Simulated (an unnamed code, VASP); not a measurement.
# Cross-check of MgTe between VASP and the unnamed code, part 2 of 2

One calculation is typed for both programs; each brings its own data sets and cutoff. How far apart do they land?

VASP 6.6.1 and the unnamed code.

So far: The structure; the unnamed code: band structure, HSE06.

### Step 3. VASP: band structure, HSE06

Level of this step: HSE06; plane waves and PAW (Te, Mg) (VASP).

The same cell, functional, mesh and smearing now go to VASP, with its own data sets and cutoff.

Lines of VASP's logs that name or quote its potential files are left out.

File INCAR:

```
SYSTEM = MgTe
PREC = Accurate
ENCUT = 350
EDIFF = 1E-06
NELM = 100
ISMEAR = 0
SIGMA = 0.03
LREAL = .FALSE.
ALGO = Normal
LHFCALC = .TRUE.
AEXX = 0.25
GGA = PE
HFSCREEN = 0.2
LASPH = .TRUE.
NBANDS = 10
PRECFOCK = Fast
LORBIT = 11
LWAVE = .FALSE.
LCHARG = .FALSE.
KPAR = 4
```

File POSCAR:

```
MgTe
1.0
    0.0000000000      3.2319988239      3.2319988239
    3.2319988239      0.0000000000      3.2319988239
    3.2319988239      3.2319988239      0.0000000000
Te Mg
1 1
Direct
    0.2500000000      0.2500000000      0.2500000000
    0.0000000000      0.0000000000      0.0000000000
```

File KPOINTS:

```
Automatic mesh
0
Gamma
4 4 4
0 0 0
```

File KPOINTS_OPT:

```
Line mode
10
Line-mode
Reciprocal
  0.00000000   0.00000000   0.00000000 GAMMA
  0.50000000   0.00000000   0.50000000 X

  0.50000000   0.00000000   0.50000000 X
  0.50000000   0.25000000   0.75000000 W

  0.50000000   0.25000000   0.75000000 W
  0.37500000   0.37500000   0.75000000 K

  0.37500000   0.37500000   0.75000000 K
  0.00000000   0.00000000   0.00000000 GAMMA

  0.00000000   0.00000000   0.00000000 GAMMA
  0.50000000   0.50000000   0.50000000 L

  0.50000000   0.50000000   0.50000000 L
  0.62500000   0.25000000   0.62500000 U

  0.62500000   0.25000000   0.62500000 U
  0.50000000   0.25000000   0.75000000 W

  0.50000000   0.25000000   0.75000000 W
  0.50000000   0.50000000   0.50000000 L

  0.50000000   0.50000000   0.50000000 L
  0.37500000   0.37500000   0.75000000 K

  0.62500000   0.25000000   0.62500000 U
  0.50000000   0.00000000   0.50000000 X
```

The projector-augmented-wave data sets are Te and Mg (PBE family, release 64).

The run is started by

```console
$ mpirun -np 4 vasp_std
```

Numbers of over 12 decimals in the logs are rounded to 6 here.

The log of the run:

```text
[banner, memory and clock lines left out]
running    4 mpi-ranks, on    1 nodes
 distrk:  each k-point on    1 cores,    4 groups
 distr:  one band on    1 cores,    1 groups

 POSCAR found type information on POSCAR TeMg
 POSCAR found :  2 types and       2 ions
 LDA part: xc-table for (Slater+PW92), standard interpolation
 found WAVECAR, reading the header
 POSCAR, INCAR and KPOINTS ok, starting setup
 FFT: planning ... GRIDC
 FFT: planning ... GRID_SOFT
 FFT: planning ... GRID
 reading WAVECAR
 the WAVECAR file was read successfully
 initial charge from wavefunction
 entering main loop
       N       E                     dE             d eps       ncg     rms          rms(c)
DAV:   1    -0.754585763499E+01   -0.75459E+01   -0.13672E+00   160   0.725E+00    0.101E+01
DAV:   2    -0.755368614267E+01   -0.78285E-02   -0.26777E-02   184   0.123E+00    0.681E+00
DAV:   3    -0.755280378329E+01    0.88236E-03   -0.59712E-04   178   0.145E-01    0.414E+00
DAV:   4    -0.755246582394E+01    0.33796E-03   -0.25338E-04   176   0.752E-02    0.247E+00
DAV:   5    -0.755236956457E+01    0.96259E-04   -0.92069E-05   180   0.451E-02    0.147E+00
DAV:   6    -0.755234452340E+01    0.25041E-04   -0.25114E-05   174   0.249E-02    0.878E-01
DAV:   7    -0.755234001538E+01    0.45080E-05   -0.76573E-06   182   0.147E-02    0.521E-01
DAV:   8    -0.755234055419E+01   -0.53882E-06   -0.28843E-06   184   0.948E-03
   1 F= -.75523406E+01 E0= -.75523406E+01  d E =-.301319E-18
 Start KPOINTS_OPT (optional k-point list driver)
k-point batch [1-8\100]
       N       E                     dE             ncg
DAV:   1     0.103186419278E+03   -0.54309E+03      160
DAV:   2    -0.111709826511E+03   -0.21490E+03      206
DAV:   3    -0.129327823648E+03   -0.17618E+02      184
DAV:   4    -0.129623556369E+03   -0.29573E+00      196
DAV:   5    -0.129630175190E+03   -0.66188E-02      192
DAV:   6    -0.129630374217E+03   -0.19903E-03      202
DAV:   7    -0.129630378275E+03   -0.40584E-05      180
DAV:   8    -0.129630378413E+03   -0.13738E-06      112
[...]
k-point batch [97-100\100]
       N       E                     dE             ncg
DAV:   1     0.787848997220E+03   -0.87350E+03       80
DAV:   2     0.701065487193E+03   -0.86784E+02       90
DAV:   3     0.695413252004E+03   -0.56522E+01      120
DAV:   4     0.695322441010E+03   -0.90811E-01      114
DAV:   5     0.695321525192E+03   -0.91582E-03      124
DAV:   6     0.695321519648E+03   -0.55434E-05      116
DAV:   7     0.695321519599E+03   -0.49011E-07      122
```

Parts of OUTCAR (step 3):

```text
ion  position               nearest neighbor table
   1  0.250  0.250  0.250-   2 2.80   2 2.80   2 2.80   2 2.80
   2  0.000  0.000  0.000-   1 2.80   1 2.80   1 2.80   1 2.80

  LATTYP: Found a face centered cubic cell.
 ALAT       =     6.4639976478

 Subroutine GETGRP returns: Found 24 space group operations
 (whereof 24 operations were pure point group operations)

The static configuration has the point symmetry T_d .

 Found      8 irreducible k-points:

   k-points           NKPTS =      8   k-points in BZ     NKDIM =     64   number of bands    NBANDS=     10

   dimension x,y,z NGX =    28 NGY =   28 NGZ =   28
   dimension x,y,z NGXF=    56 NGYF=   56 NGZF=   56

   ENCUT  =  350.0 eV  25.72 Ry    5.07 a.u.   6.97  6.97  6.97*2*pi/ulx,y,z

   NELECT =       8.0000    total number of electrons

 k-points in reciprocal lattice and weights: Automatic mesh
   0.00000000  0.00000000  0.00000000       0.016
   0.25000000  0.00000000  0.00000000       0.125
   0.50000000  0.00000000  0.00000000       0.062
   0.25000000  0.25000000  0.00000000       0.094
   0.50000000  0.25000000  0.00000000       0.375
  -0.25000000  0.25000000  0.00000000       0.188
   0.50000000  0.50000000  0.00000000       0.047
  -0.25000000  0.50000000  0.25000000       0.094

  exchange ACFDT corr.  =         0.00000000  see jH, gK, PRB 81, 115126

 average (electrostatic) potential at core
       1 -86.9928       2 -34.8816

 E-fermi :   1.4850

 k-point     1 :       0.0000    0.0000    0.0000
  band No.  band energies     occupation
      1      -9.7966      2.00000
      2       1.3062      2.00000
      3       1.3062      2.00000
      4       1.3062      2.00000
      5       4.4971      0.00000
      6       7.6955      0.00000
      7       7.6955      0.00000
      8       7.6955      0.00000
      9      10.9378      0.00000
    ...

 k-point     2 :       0.2500    0.0000    0.0000
  band No.  band energies     occupation
      1      -9.4921      2.00000
      2      -0.7976      2.00000
      3       1.0617      2.00000
      4       1.0617      2.00000
      5       5.5770      0.00000
      6       8.0415      0.00000
      7       8.0415      0.00000
      8       8.3434      0.00000
      9      10.3641      0.00000
    ...

 k-point     3 :       0.5000    0.0000    0.0000
  band No.  band energies     occupation
      1      -9.1276      2.00000
      2      -2.1864      2.00000
      3       0.8512      2.00000
      4       0.8512      2.00000
      5       5.3368      0.00000
      6       7.7384      0.00000
      7       7.7384      0.00000
      8       9.6110      0.00000
      9      12.1624      0.00000
    ...

  energy-cutoff  :      350.00
  volume of cell :       67.52
      direct lattice vectors                 reciprocal lattice vectors
     0.000000000  3.231998824  3.231998824    -0.154703027  0.154703027  0.154703027
     3.231998824  0.000000000  3.231998824     0.154703027 -0.154703027  0.154703027
     3.231998824  3.231998824  0.000000000     0.154703027  0.154703027 -0.154703027

 POSITION                                       TOTAL-FORCE (eV/Angst)
 -----------------------------------------------------------------------------------
      1.61600      1.61600      1.61600         0.000000      0.000000      0.000000
      0.00000      0.00000      0.00000        -0.000000     -0.000000     -0.000000
 -----------------------------------------------------------------------------------
    total drift:                               -0.000004      0.000003     -0.000001

  FREE ENERGIE OF THE ION-ELECTRON SYSTEM (eV)
  ---------------------------------------------------
  free  energy   TOTEN  =        -7.5523405542 eV

  energy  without entropy=       -7.5523405542  energy(sigma->0) =       -7.55234055

 total charge
# of ion       s       p       d       tot
------------------------------------------
    1        1.297   2.320   0.010   3.627
    2        0.167   0.128   0.024   0.319
--------------------------------------------------
tot          1.464   2.448   0.033   3.946

[... 3 further parts left out ...]
```

### Step 4. Side by side

Known differences besides the PAW data sets themselves: exact exchange at q = 0 is treated differently, which shows on coarse meshes; VASP keeps PBE cores, the unnamed code makes them for the functional; the data sets hold 26 valence electrons in the unnamed code (default PAW (the set named soft_2) files) and 8 in VASP; the cutoff is 420 eV in the unnamed code and 350 eV in VASP; VASP takes a coarser grid for exact exchange (PRECFOCK = Fast). Total energies have different zeros and are not compared.

Both answers:

```tsv
quantity	unnamed code	VASP	difference
gap over the path points (eV)	3.299	3.191	+0.108
```

Levels at points of the path, from each program's valence-band top (eV; 3 filled, then empty):

```tsv
k (reciprocal lattice)	unnamed code	VASP
0.000 0.000 0.000	0.00 0.00 0.00 3.30 6.40 6.40	0.00 0.00 0.00 3.19 6.39 6.39
0.500 0.000 0.500	-3.30 -1.28 -1.28 3.59 4.36 10.80	-3.31 -1.28 -1.28 3.59 4.36 10.82
0.500 0.222 0.722	-2.92 -1.99 -1.53 5.26 6.41 7.32	-2.93 -1.99 -1.54 5.28 6.39 7.29
0.403 0.347 0.750	-3.01 -2.07 -1.09 4.36 6.13 8.49	-3.02 -2.08 -1.09 4.36 6.13 8.47
0.125 0.125 0.250	-1.48 -0.51 -0.08 4.62 6.11 6.71	-1.49 -0.51 -0.08 4.53 6.10 6.70
0.278 0.278 0.278	-2.36 -0.28 -0.28 4.32 6.72 6.72	-2.37 -0.28 -0.28 4.25 6.71 6.71
0.556 0.389 0.556	-3.30 -1.25 -0.64 4.79 6.04 7.11	-3.31 -1.26 -0.65 4.76 6.04 7.10
0.583 0.250 0.667	-3.00 -2.06 -1.16 4.50 6.16 8.23	-3.01 -2.06 -1.16 4.50 6.15 8.20
0.500 0.306 0.694	-2.94 -2.04 -1.29 5.33 6.30 7.24	-2.95 -2.04 -1.30 5.34 6.27 7.23
0.486 0.486 0.528	-3.48 -0.52 -0.47 4.16 6.36 6.48	-3.48 -0.52 -0.47 4.11 6.36 6.48
```

Among the levels compared (up to four filled and three empty ones at each point), filled levels agree within 11 meV and empty ones within 108 meV.

### Step 5. Results

```
difference in gap over the path points (band structure, HSE06) : 0.11 eV
```

What this shows: The difference in gap over the path points is 0.11 eV (band structure, HSE06), beyond the 0.08 eV picked in this series as the mark of a large difference. Differences of this kind measure data sets and numerical settings, not the functional's error against experiment.

[Lines on the potential files, build, host, timing and source positions are cut from VASP's logs without a mark.]

[Logs are printed without paths, hosts, clocks, repeated set-up lines and the standing remarks that a program may print on its own settings, such as how far it seeks lower states.]

[Hosts, paths, dates, database ids (printed as entryN), source tags and the programs' standing remarks are cut or masked in the printed files.]
